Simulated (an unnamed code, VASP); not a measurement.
## CaTi3 in VASP and in the unnamed code

Contents of INCAR:

```
PREC = Accurate ; ENCUT = 520
EDIFF = 1E-6 ; ISMEAR = 0
SIGMA = 0.1 ; LREAL = F
LASPH = T ; NELM = 100
ALGO = Normal ; ISIF = 2
LWAVE = F ; LCHARG = F
GGA = PS ; NBANDS = 31
```

The input KPOINTS:

```
regular mesh
0
Gamma
  18 18 4
```

File POSCAR:

```
CaTi3
1.0
    3.0093260027      0.0000000000      0.0000000000
   -1.5046630013      2.6061527666      0.0000000000
    0.0000000000      0.0000000000      9.8922501148
Ca Ti
1 3
Direct
    0.6666666700      0.3333333300      0.5000000000
    0.6666666700      0.3333333300      0.0000000000
    0.0000000000      0.0000000000      0.7673460000
    0.0000000000      0.0000000000      0.2326540000
```

Input for the unnamed code:

```yaml
crystal:
  lattice:
    - [3.0093260027, 0.0, 0.0]
    - [-1.5046630013, 2.6061527666, 0.0]
    - [0.0, 0.0, 9.8922501148]
  atoms:
    - { symbol: Ca, position: [0.66666667, 0.33333333, 0.5] }
    - { symbol: Ti, position: [0.66666667, 0.33333333, 0.0] }
    - { symbol: Ti, position: [0.0, 0.0, 0.767346] }
    - { symbol: Ti, position: [0.0, 0.0, 0.232654] }
basis:
  ecutwfc: 420
kpoints:
  mp_grid: { grid: [18, 18, 4] }
hamiltonian:
  xc: pbesol
scf:
  occupations: { method: gaussian, width: 0.1 }
output:
  forces: true
  stress: true
  eigenvalues: true
```

Alike in both runs: task single point; functional PBEsol; k mesh 18 × 18 × 4; occupations gaussian, width 0.1 eV; no spin polarisation.

```csv
,VASP,unnamed code
version,VASP 6.6.1,unnamed code
potentials or method,"VASP PAW PBE potentials, release 64 (Ca_sv, Ti_sv), cutoff 520 eV","scalar-relativistic, plane waves, PAW"
valence electrons in the cell,46,46
```

|  | VASP | unnamed code | unnamed code less VASP |
| --- | --- | --- | --- |
| gap on the k mesh at the Fermi level (eV) | none | none | - |
| pressure (GPa) | 0.5 | 0.6 | +0.08 |
| traceless stress, the component that is largest in VASP (GPa) | -0.57 | -0.55 | +0.021 |
| rms of the force components (eV/Å) | 0.405 | 0.402 | -0.0032 |

VASP's potentials were made for PBE, not for PBEsol. Atom by atom the forces differ by 0.003 eV/Å (rms over components). A gap of «none» marks a metal or a gap that the smearing closes.

How long it took:

|  | VASP | unnamed code |
| --- | --- | --- |
| wall time | not given | 19 s |
| run on | 1 core | 1 thread |
| processor | Intel Xeon Platinum 8488C (Sapphire Rapids) | not recorded |
| launch command | `mpirun -np 1 vasp_std > vasp.out` | `dft run input.yaml --threads 1 --pin off --max-ram 1331MiB --backend cpu --events-out ev --progress --plain --runs-dir out` |

Each time is that of a single run on a shared host, so it is rough. A time includes anything else that the run computed. The unnamed code was a development build. These times show the scale of the cost.
